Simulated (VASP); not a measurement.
# MnCoO4 (Cmmm) in VASP: single point with LDA

Aim: the single point of MnCoO4 with LDA.

Everything below comes from runs of VASP 6.6.1. Logs are shortened: lines on timing, memory, paths and dates and some standing lists are left out, and cuts for length are marked.

**1. The cell of the first run**

The structure is orthorhombic, space group Cmmm (No. 65). The conventional cell has a = 6.131 Å, b = 6.186 Å, c = 2.917 Å, α = 90.00°, β = 90.00°, γ = 90.00°. Within 2.5 Å of Mn (site symmetry mmm) lie 6 O at 1.91 Å. Within 2.4 Å of Co (site symmetry mmm) lie 6 O at 1.84 to 1.87 Å. Within 2.5 Å of O (site symmetry m2m) lie 2 Co at 1.87 Å and 1 Mn at 1.91 Å and 1 O at 2.36 Å. Within 2.5 Å of O (site symmetry 2mm) lie 1 Co at 1.84 Å and 2 Mn at 1.91 Å and 1 O at 2.46 Å.

**2. Single point, LDA, collinear spin, antiferromagnetic start**

INCAR

```
SYSTEM = MnCoO4
PREC     = Accurate       ! precision mode
ENCUT    = 520            ! plane-wave cutoff, eV
EDIFF    = 1E-7           ! SCF threshold, eV
ISMEAR   = -1             ! smearing method
SIGMA    = 0.1            ! smearing width, eV
LREAL    = .FALSE.        ! projectors in reciprocal space
LASPH    = .TRUE.         ! aspherical terms in the spheres
NELM     = 150            ! most SCF steps
ALGO     = Normal         ! electronic algorithm
ISIF     = 2              ! what is computed and relaxed
LWAVE    = .FALSE.        ! write WAVECAR
LCHARG   = .FALSE.        ! write CHGCAR
ISPIN    = 2              ! spin polarisation
MAGMOM   = 4.5 -4.5 3 -3 0 0 0 0 0 0 0 0 ! initial moments
LORBIT   = 11             ! projections on sites
LMAXMIX  = 4              ! l up to which the mixer works
NBANDS   = 62             ! bands
KPAR     = 4
```

KPOINTS

```
Automatic mesh
0
G
  3 6 10
  0 0 0
```

POSCAR

```
MnCoO4
1.0
    6.1308580000     -6.1856160000      0.0000000000
    6.1308580000      0.0000000000      0.0000000000
    0.0000000000      0.0000000000      2.9165930000
Mn Co O
2 2 8
Direct
    0.0000000000      0.0000000000      0.5000000000
    0.5000000000      0.0000000000      0.5000000000
    0.0000000000      0.5000000000      0.0000000000
    0.5000000000      0.5000000000      0.0000000000
    0.1904210000      0.3095790000      0.5000000000
    0.6904210000      0.3095790000      0.5000000000
    0.0000000000      0.2003670000      0.0000000000
    0.5000000000      0.2003670000      0.0000000000
    0.0000000000      0.7996330000      0.0000000000
    0.5000000000      0.7996330000      0.0000000000
    0.8095790000      0.6904210000      0.5000000000
    0.3095790000      0.6904210000      0.5000000000
```

Potentials or basis: VASP PAW LDA potentials, release 64 (Mn_pv, Co, O).

On the command line:

```bash
> cat potpaw_LDA.64/Mn_pv/POTCAR potpaw_LDA.64/Co/POTCAR potpaw_LDA.64/O/POTCAR > POTCAR
> mpirun -np 4 vasp_std > vasp.out
```

OUTCAR:

```text
SYSTEM = MnCoO4
   PREC = Accurate
   ENCUT = 520
   EDIFF = 1E-7
   ISMEAR = -1
   LREAL = .FALSE.
   LASPH = .TRUE.
   NELM = 150
   ISIF = 2
   ISPIN = 2
   LORBIT = 11

 ion  position               nearest neighbor table
   1  0.000  0.000  0.500-   7 1.91   9 1.91   7 1.91   9 1.91   6 1.91  12 1.91
   2  0.500  0.000  0.500-   8 1.91  10 1.91   8 1.91  10 1.91   5 1.91  11 1.91
   3  0.000  0.500  0.000-   7 1.84   9 1.84   5 1.87  11 1.87   5 1.87  11 1.87
   4  0.500  0.500  0.000-   8 1.84  10 1.84   6 1.87  12 1.87   6 1.87  12 1.87
   5  0.190  0.310  0.500-   3 1.87   3 1.87   2 1.91
   6  0.690  0.310  0.500-   4 1.87   4 1.87   1 1.91
   7  0.000  0.200  0.000-   3 1.84   1 1.91   1 1.91
   8  0.500  0.200  0.000-   4 1.84   2 1.91   2 1.91
   9  0.000  0.800  0.000-   3 1.84   1 1.91   1 1.91
  10  0.500  0.800  0.000-   4 1.84   2 1.91   2 1.91
  11  0.810  0.690  0.500-   3 1.87   3 1.87   2 1.91
  12  0.310  0.690  0.500-   4 1.87   4 1.87   1 1.91

  LATTYP: Found a simple orthorhombic cell.
 ALAT       =     2.9165930000
 B/A-ratio  =     2.1020615492
 C/A-ratio  =     2.1208361948

  Lattice vectors:

 A1 = (   0.0000000000,   0.0000000000,  -2.9165930000)
 A2 = (   6.1308580000,   0.0000000000,   0.0000000000)
 A3 = (   0.0000000000,  -6.1856160000,   0.0000000000)

Analysis of symmetry for initial positions (statically):
=====================================================================
 Subroutine PRICEL returns following result:

  LATTYP: Found a base centered orthorhombic cell.
 ALAT       =     6.1308580000
 B/A-ratio  =     1.0089315394
 C/A-ratio  =     0.4757234632
[... 12 lines left out ...]
 Subroutine GETGRP returns: Found  8 space group operations
 (whereof  8 operations were pure point group operations)
 out of a pool of  8 trial point group operations.

The static configuration has the point symmetry D_2h.

Analysis of symmetry for dynamics (positions and initial velocities):
=====================================================================
 Subroutine PRICEL returns following result:

  LATTYP: Found a base centered orthorhombic cell.
 ALAT       =     6.1308580000
 B/A-ratio  =     1.0089315394
 C/A-ratio  =     0.4757234632
[... 12 lines left out ...]
 Subroutine GETGRP returns: Found  8 space group operations
 (whereof  8 operations were pure point group operations)
 out of a pool of  8 trial point group operations.

The dynamic configuration has the point symmetry D_2h.

Analysis of structural, dynamic, and magnetic symmetry:
=====================================================================
[... 193 lines left out ...]
      3     -44.7903      1.00000
      4     -42.7386      1.00000
      5     -42.7109      1.00000
      6     -42.7004      1.00000
[... 1453 lines left out ...]
     57       8.1684      0.00000
     58       8.2781      0.00000

 [... further k-points ...]

 spin component 2

 k-point     1 :       0.0000    0.0000    0.0000
  band No.  band energies     occupation
      1     -44.8878      1.00000
      2     -44.8323      1.00000
      3     -44.7903      1.00000
      4     -42.7386      1.00000
      5     -42.7109      1.00000
      6     -42.7004      1.00000
[... 1453 lines left out ...]
     57       8.1684      0.00000
     58       8.2781      0.00000

 [... further k-points ...]

 [bands above 58 left out]

------------------------ aborting loop because EDIFF is reached ----------------------------------------

  FORCE on cell =-STRESS in cart. coord.  units (eV):
  Direction    XX          YY          ZZ          XY          YZ          ZX
  --------------------------------------------------------------------------------------
  -------------------------------------------------------------------------------------
  Total      -10.7633351    -15.1018177    -19.6616689      0.0000000      0.0000000     -0.0000000
  in kB     -155.9112316   -218.7558948   -284.8071706      0.0000000      0.0000000     -0.0000000
  external PRESSURE =    -219.8247657 kB  Pullay stress =       0.0000000 kB

 VOLUME and BASIS-vectors are now :
 -----------------------------------------------------------------------------
  energy-cutoff  :      520.00
  volume of cell :      110.61
      direct lattice vectors                 reciprocal lattice vectors
     6.130858000 -6.185616000  0.000000000     0.000000000 -0.161665386  0.000000000
     6.130858000  0.000000000  0.000000000     0.163109307  0.161665386  0.000000000
     0.000000000  0.000000000  2.916593000     0.000000000  0.000000000  0.342865803

 POSITION                                       TOTAL-FORCE (eV/Angst)
 -----------------------------------------------------------------------------------
      0.00000      0.00000      1.45830         0.000000      0.000000      0.000000
      3.06543     -3.09281      1.45830         0.000000      0.000000      0.000000
      3.06543      0.00000      0.00000         0.000000      0.000000      0.000000
      6.13086     -3.09281      0.00000         0.000000     -0.000000      0.000000
      3.06543     -1.17787      1.45830         0.000000     -0.506681     -0.000000
      6.13086     -4.27068      1.45830         0.000000     -0.506681     -0.000000
      1.22842      0.00000      0.00000        -0.962751      0.000000     -0.000000
      4.29385     -3.09281      0.00000        -0.962751      0.000000     -0.000000
      4.90244      0.00000      0.00000         0.962751     -0.000000      0.000000
      7.96787     -3.09281      0.00000         0.962751     -0.000000      0.000000
      9.19629     -5.00774      1.45830         0.000000      0.506681     -0.000000
      6.13086     -1.91494      1.45830         0.000000      0.506681     -0.000000
 -----------------------------------------------------------------------------------
    total drift:                                0.000000     -0.000000      0.000000

  FREE ENERGIE OF THE ION-ELECTRON SYSTEM (eV)
  ---------------------------------------------------
  free  energy   TOTEN  =       -97.9511391092 eV

  energy  without entropy=      -97.6603834091  energy(sigma->0) =      -97.80576126

 total charge

# of ion       s       p       d       tot
------------------------------------------
    1        0.341   6.436   4.920  11.697
    2        0.341   6.436   4.920  11.697
    3        0.462   0.757   7.227   8.446
    4        0.462   0.757   7.227   8.446
    5        1.560   3.366   0.000   4.926
    6        1.560   3.366   0.000   4.926
    7        1.559   3.390   0.000   4.949
    8        1.559   3.390   0.000   4.949
    9        1.559   3.390   0.000   4.949
   10        1.559   3.390   0.000   4.949
   11        1.560   3.366   0.000   4.926
   12        1.560   3.366   0.000   4.926
--------------------------------------------------
tot         14.081  41.408  24.295  79.785

 magnetization (x)

# of ion       s       p       d       tot
------------------------------------------
    1        0.012   0.017   2.053   2.082
    2       -0.012  -0.017  -2.053  -2.082
    3        0.001   0.002  -0.011  -0.008
    4       -0.001  -0.002   0.011   0.008
    5       -0.000   0.021   0.000   0.021
    6        0.000  -0.021   0.000  -0.021
    7       -0.000   0.018   0.000   0.018
    8        0.000  -0.018   0.000  -0.018
    9       -0.000   0.018   0.000   0.018
   10        0.000  -0.018   0.000  -0.018
   11       -0.000   0.021   0.000   0.021
   12        0.000  -0.021   0.000  -0.021
--------------------------------------------------
tot          0.000   0.000  -0.000  -0.000
```

OSZICAR:

```text
N       E                     dE             d eps       ncg     rms          rms(c)
DAV:   1     0.123427691987E+04    0.12343E+04   -0.46135E+04 12016   0.181E+03
DAV:   2     0.550399351274E+02   -0.11792E+04   -0.10593E+04 12864   0.522E+02
DAV:   3    -0.120471917486E+03   -0.17551E+03   -0.16443E+03 12610   0.214E+02
[... 16 lines left out ...]
DAV:  20    -0.979511367741E+02   -0.57476E-05   -0.17464E-04 17374   0.102E-01    0.397E-02
DAV:  21    -0.979511377196E+02   -0.94549E-06   -0.23964E-05 15088   0.357E-02    0.255E-02
DAV:  22    -0.979511382790E+02   -0.55936E-06   -0.10659E-05 17104   0.267E-02    0.136E-02
DAV:  23    -0.979511389581E+02   -0.67917E-06   -0.51829E-06 17592   0.156E-02    0.524E-03
DAV:  24    -0.979511390892E+02   -0.13109E-06   -0.10071E-06 15674   0.625E-03    0.185E-03
DAV:  25    -0.979511391092E+02   -0.19951E-07   -0.16180E-07  7366   0.300E-03
   1 F= -.97951139E+02 E0= -.97805761E+02  d E =-.290756E+00  mag=     0.0000
```

Wall time 3.1 min (4 MPI ranks of Intel Xeon 6975P-C (Granite Rapids), shared host); peak memory 0.56 GiB.

What came out:

| Property | Result |
| --- | --- |
| Free energy | -97.9511 eV |
| Pressure | -22.0 GPa |
| Largest force | 0.963 eV/Å |
| Band gap on the k mesh | zero (filled and empty bands overlap) |
| Net moment | 0.00 μB per cell |
| Site moments | Mn +2.08, -2.08; Co -0.01, +0.01; O +0.02, -0.02 (each value once) μB |
| Valence electrons inside the program's atomic spheres | Mn 11.70; Co 8.45; O 4.93, 4.95 (each value once) |

Forces in eV/Å, atoms in the order of the input:
```
Mn   0.000  0.000  0.000
Mn   0.000  0.000  0.000
Co   0.000  0.000  0.000
Co   0.000  0.000  0.000
O    0.000 -0.507  0.000
O    0.000 -0.507  0.000
O   -0.963  0.000  0.000
O   -0.963  0.000  0.000
O    0.963  0.000  0.000
O    0.963  0.000  0.000
O    0.000  0.507  0.000
O    0.000  0.507  0.000
```

Stress tensor (GPa, compression positive):
```
-15.59   0.00   0.00
  0.00 -21.88   0.00
  0.00   0.00 -28.48
```

Levels at points of the mesh, in eV from the Fermi level:
Spin up:
```tsv
k point	band 44	band 45	band 46	band 47	band 48	band 49
(0.00, 0.00, 0.00)	-1.00	-0.69	-0.46	-0.12	0.34	0.34
(0.00, 0.50, 0.00)	-0.79	-0.33	-0.28	-0.24	0.36	0.61
(0.00, 0.00, 0.50)	-0.52	-0.34	-0.23	0.28	0.65	0.75
(0.00, 0.50, 0.50)	-1.26	-1.01	0.10	0.23	0.31	0.35
```
Spin down:
| k point | band 44 | band 45 | band 46 | band 47 | band 48 | band 49 |
| --- | --- | --- | --- | --- | --- | --- |
| (0.00, 0.00, 0.00) | -1.00 | -0.69 | -0.46 | -0.12 | 0.34 | 0.34 |
| (0.00, 0.50, 0.00) | -0.79 | -0.33 | -0.28 | -0.24 | 0.36 | 0.61 |
| (0.00, 0.00, 0.50) | -0.52 | -0.34 | -0.23 | 0.28 | 0.65 | 0.75 |
| (0.00, 0.50, 0.50) | -1.26 | -1.01 | 0.10 | 0.23 | 0.31 | 0.35 |

Caveat: the stress differs along the axes, from -28 to -16 GPa; semilocal functionals often make such compounds metallic where correlation or magnetic order opens a gap, which also shifts bond lengths.
